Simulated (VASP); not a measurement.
# ZnCu: molecular dynamics, part 3 of 3

Wanted: temperature and structure of ZnCu along a short trajectory. The start is a cell from a database of measured crystal structures.

VASP 6.6.1; PBE with D3(BJ); plane waves and PAW (Zn, Cu).

So far. Step 2 (Relax the host): The run ended after 3 ionic steps, 0.014 eV below its first step, once forces and stress met EDIFFG = -0.02.

### Step 3. Molecular dynamics (continued)

OUTCAR, selected parts (step 3):

```text
 Found      8 irreducible k-points:

   k-points           NKPTS =      8   k-points in BZ     NKDIM =      8   number of bands    NBANDS=    216

   dimension x,y,z NGX =    32 NGY =   32 NGZ =   32
   dimension x,y,z NGXF=    64 NGYF=   64 NGZF=   64

   ENCUT  =  260.0 eV  19.11 Ry    4.37 a.u.  10.82 10.82 10.82*2*pi/ulx,y,z

   NELECT =     368.0000    total number of electrons

 Edisp (eV)  -16.89994

 E-fermi :   5.9872

 k-point     1 :       0.0000    0.0000    0.0000
  band No.  band energies     occupation
    ...
    177       4.2396      1.99646
    178       4.3542      1.99465
    179       4.3850      1.99402
    180       4.4559      1.99227
    181       4.4983      1.99099
    182       7.2993      0.01703
    183       7.3752      0.01296
    184       7.4320      0.01056
    185       7.5173      0.00776
    186       7.5447      0.00703
    ...

 k-point     2 :       0.5000    0.0000    0.0000
  band No.  band energies     occupation
    ...
    184       5.7499      1.40553
    185       5.7830      1.35418
    186       5.9062      1.14577
    187       6.0080      0.96221
    188       6.0763      0.83978
    189       7.7096      0.00387
    190       7.8902      0.00201
    191       7.9132      0.00185
    192       8.0339      0.00120
    193       8.1472      0.00079
    ...

 Edisp (eV)  -16.90016

  Total     -12.67440   -16.07779   -10.09991     1.51959    -1.28225     1.63986
  in kB     -51.59093   -65.44439   -41.11149     6.18545    -5.21937     6.67501
  external pressure =      -52.72 kB  Pullay stress =        0.00 kB

  energy-cutoff  :      260.00
  volume of cell :      393.61
      direct lattice vectors                 reciprocal lattice vectors
     0.000000000  5.816720851  5.816720851    -0.085959085  0.085959085  0.085959085
     5.816720851  0.000000000  5.816720851     0.085959085 -0.085959085  0.085959085
     5.816720851  5.816720851  0.000000000     0.085959085  0.085959085 -0.085959085

 POSITION                                       TOTAL-FORCE (eV/Angst)
 -----------------------------------------------------------------------------------
      1.35242      1.73753      1.39059         0.364875     -0.431898      0.774748
      1.64787      4.64203      4.32836        -1.593449     -1.034547     -0.673013
      4.34880      1.65155      4.20426        -0.564397     -2.475420      0.312908
      4.28375      4.25289      0.93601         2.889466     -2.078653      4.416877
      4.25864      4.30166      4.65857         0.157664     -0.079565     -1.191688
      4.33905      4.45820      7.18815         0.312429     -1.013079      0.013591
      4.31605      7.27789      4.41817         0.442066     -0.358500     -0.140048
      4.25256      6.91354      7.37997         0.428391      2.670067     -1.683121
      7.16535      3.99103      4.08302         0.020714      1.844893      1.487426
      7.33425      4.52646      7.25653        -1.967176     -1.140942      0.581323
      7.39198      7.23491      4.17025        -1.079941      0.937069      0.932525
      7.44339      7.36185      7.53661        -0.015802     -0.382405     -0.127397
      7.53434      7.36357     10.06277        -1.238308     -1.512321     -0.029936
      6.95621     10.14885      7.30964         1.303057     -0.462519     -0.285308
     10.31399      7.09367      7.48914        -0.438793      2.790641     -0.502649
     10.34453     10.51514     10.46071        -0.324808     -0.457366     -2.916372
      5.85574      5.97011      0.22930         0.994886      0.569739     -1.376138
      5.61811      3.35094      8.83707         1.296595     -1.323678     -0.018392
      8.51161      5.87847      2.79560        -0.157232     -1.661007      0.129650
      8.73725      8.72163     11.49797        -0.746933     -0.329555      0.252105
      2.83991      3.03397      2.79437         0.299023     -0.373895      0.093993
      8.79085      8.48723      5.72117        -1.154440      0.326987      1.572915
      3.40213      5.45960      2.75134        -2.125737      0.200576      0.896706
      2.85909      5.63504      5.89869        -1.012311      1.839194      0.833313
      5.46366      3.05426      2.88965         0.021994     -0.336786     -1.661353
      5.67972      2.81292      5.73654         0.702819      0.128003      0.749712
      5.64363      5.68851      3.15318         1.722331     -0.129444     -0.744279
      5.96907      5.74518      5.48705         0.500234      0.289214      1.636081
      5.67030      5.80308      8.71357         1.679281      0.334182      0.681234
      5.88580      8.33944      5.97848         0.127915      0.229574     -0.472823
      8.74146      5.69745      6.05545        -1.506169      3.692051     -2.419500
      8.99404      8.97474      8.91182         0.680034     -0.297772     -1.110947
 -----------------------------------------------------------------------------------
    total drift:                                0.018278     -0.027163      0.012142

  FREE ENERGIE OF THE ION-ELECTRON SYSTEM (eV)
  ---------------------------------------------------
  free  energy   TOTEN  =       -89.1414716306 eV

  energy  without entropy=      -87.2036458452  energy(sigma->0) =      -88.17255874

[... 7 further parts left out ...]
```

The trajectory, sampled:

| time (fs) | T (K) | potential (meV/atom) | conserved (meV/atom) |
| --- | --- | --- | --- |
| 2.0 | 3200 | 0.0 | 0.00 |
| 22.0 | 1988 | 153.1 | 1.31 |
| 42.0 | 1005 | 276.8 | 1.99 |
| 62.0 | 1580 | 205.0 | 2.11 |
| 82.0 | 1457 | 221.2 | 2.90 |
| 102.0 | 1481 | 218.6 | 3.40 |
| 122.0 | 1486 | 218.6 | 3.97 |
| 142.0 | 1560 | 209.9 | 4.58 |
| 160.0 | 1452 | 224.0 | 5.19 |
| 180.0 | 1779 | 183.5 | 5.58 |
| 200.0 | 1632 | 202.7 | 6.44 |
| 220.0 | 1859 | 175.0 | 7.00 |
| 240.0 | 1997 | 158.4 | 7.78 |
| 260.0 | 1748 | 190.6 | 8.75 |
| 280.0 | 1752 | 190.8 | 9.45 |
| 300.0 | 1512 | 221.5 | 10.16 |

Mean square displacement at the end: Zn 0.11 Å², Cu 0.11 Å².

Positions (Å) and forces (eV/Å) at 300.0 fs:

```xyz
32
Lattice="0.000 5.817 5.817 5.817 0.000 5.817 5.817 5.817 0.000" Properties=species:S:1:pos:R:3:forces:R:3 pbc="T T T"
Zn    1.352    1.738    1.391    0.365   -0.432    0.775
Zn    1.648    4.642    4.328   -1.593   -1.035   -0.673
Zn    4.349    1.652    4.204   -0.564   -2.475    0.313
Zn    4.284    4.253    0.936    2.889   -2.079    4.417
Zn    4.259    4.302    4.659    0.158   -0.080   -1.192
Zn    4.339    4.458    7.188    0.312   -1.013    0.014
Zn    4.316    7.278    4.418    0.442   -0.358   -0.140
Zn    4.253    6.914    7.380    0.428    2.670   -1.683
Zn    7.165    3.991    4.083    0.021    1.845    1.487
Zn    7.334    4.526    7.257   -1.967   -1.141    0.581
Zn    7.392    7.235    4.170   -1.080    0.937    0.933
Zn    7.443    7.362    7.537   -0.016   -0.382   -0.127
Zn    7.534    7.364   10.063   -1.238   -1.512   -0.030
Zn    6.956   10.149    7.310    1.303   -0.463   -0.285
Zn   10.314    7.094    7.489   -0.439    2.791   -0.503
Zn   10.345   10.515   10.461   -0.325   -0.457   -2.916
Cu    5.856    5.970    0.229    0.995    0.570   -1.376
Cu    5.618    3.351    8.837    1.297   -1.324   -0.018
Cu    8.512    5.878    2.796   -0.157   -1.661    0.130
Cu    8.737    8.722   11.498   -0.747   -0.330    0.252
Cu    2.840    3.034    2.794    0.299   -0.374    0.094
Cu    8.791    8.487    5.721   -1.154    0.327    1.573
Cu    3.402    5.460    2.751   -2.126    0.201    0.897
Cu    2.859    5.635    5.899   -1.012    1.839    0.833
Cu    5.464    3.054    2.890    0.022   -0.337   -1.661
Cu    5.680    2.813    5.737    0.703    0.128    0.750
Cu    5.644    5.689    3.153    1.722   -0.129   -0.744
Cu    5.969    5.745    5.487    0.500    0.289    1.636
Cu    5.670    5.803    8.714    1.679    0.334    0.681
Cu    5.886    8.339    5.978    0.128    0.230   -0.473
Cu    8.741    5.697    6.055   -1.506    3.692   -2.420
Cu    8.994    8.975    8.912    0.680   -0.298   -1.111
```

This step gave:

* electronic cycles: 632
* electrons: 368
* mean temperature over the second half: 1732 K
* mean potential energy over the second half: -2.816 eV/atom
* drift of conserved energy: 36.87 meV/atom/ps

Second half of the stage. The pair distribution g(r) by r; read off at these points:

```csv
r (Å),Zn-Zn,Zn-Cu,Cu-Cu
0.04,0,0,0
0.21,0,0,0
0.39,0,0,0
0.56,0,0,0
0.64,0,0,0
0.81,0,0,0
0.99,0,0,0
1.16,0,0,0
1.33,0,0,0
1.50,0,0,0
1.67,0,0,0
1.84,0,0,0
1.93,0,0,0
2.10,0,0.179,0
2.27,0.116,2.98,0.379
2.44,0.441,5.21,0.705
2.61,1.13,3.43,1.26
2.79,1.99,1.58,1.82
2.87,2.50,0.916,2.18
2.96,2.08,0.631,1.93
3.04,1.51,0.312,1.83
3.21,1.16,0.044,0.778
3.39,0.347,0,0.577
3.56,0.243,0,0.243
3.73,0.762,0,0.838
3.90,1.80,0.012,1.85
4.07,2.18,0.066,2.16
4.16,2.20,0.17,1.99
4.33,1.69,0.529,1.60
4.50,0.579,1.52,0.816
4.67,0.489,2.65,0.434
4.84,0.894,3.05,0.801
4.93,1.08,2.95,0.98
5.01,1.08,2.12,1.06
5.19,0.866,1.07,0.796
5.36,0.429,0.37,0.406
5.44,0.34,0.164,0.426
5.61,0.536,0.026,0.57
5.79,0.586,0.168,0.669
5.96,0.701,0.541,0.656
```

Beyond half the shortest lattice vector, 4.1 Å, g(r) counts periodic images.

From every step, with the plain mean of all displacements taken off; figures from the saved frames alone differ a little. The mean square displacement by time:

```
time (fs)  Zn (Å²)  Cu (Å²)
       10     0.01   0.0132
       20   0.0354   0.0474
       30   0.0642   0.0881
       40   0.0856    0.121
       50    0.100    0.141
       60    0.115    0.152
       70    0.132    0.159
       80    0.149    0.163
       90    0.162    0.164
      100    0.168    0.166
      110    0.166    0.170
      120    0.159    0.173
      130    0.149    0.174
      140    0.140    0.171
      150    0.133    0.163
      160    0.126    0.148
      170    0.119    0.127
      180    0.113    0.106
      190    0.107    0.088
      200    0.101   0.0754
      210     0.09    0.067
      220   0.0751   0.0636
      230   0.0615   0.0668
      240   0.0543   0.0759
      250   0.0551   0.0861
      260   0.0622   0.0929
      270   0.0743   0.0966
      280   0.0894    0.101
      290    0.103    0.107
```

### Step 4. Summary of results

```
stage 1 (nve, from 3200 K) : mean temperature over the second half 1732 K
```

What this shows: Over the second half of the last stage the temperature averages 1732 K (no thermostat; its first frame stands at 3200 K). The stage lasts 298 fs, and over its second half the mean square displacements average 0.090 Å² for Zn and 0.096 Å² for Cu. In the last stage all atoms vibrate about fixed places. The run is short and the cell small, so averages carry sampling noise and a crystal can overheat past its melting point. Pair distances beyond half the cell's width count periodic images.

Run times and hardware (VASP, PBE+D3(BJ), ZnCu), all on 4 MPI ranks of AMD EPYC 7R43 (Zen 3), shared host:

| run | atoms | k-mesh | cutoff | wall time |
| --- | --- | --- | --- | --- |
| cell relaxation | 2 | 11×11×11 | 390 eV | 12 s |
| dynamics of 150 steps | 32 | 2×2×2 | 260 eV | 62 min |

[Lines on the potential files, build, host, timing and source positions are cut from VASP's logs without a mark.]

[Logs are printed without paths, hosts, clocks, repeated set-up lines and the standing remarks that a program may print on its own settings, such as how far it seeks lower states.]

[Hosts, paths, dates, database ids (printed as entryN), source tags and the programs' standing remarks are cut or masked in the printed files.]

[Runs that stopped without an error message from VASP are left out.]
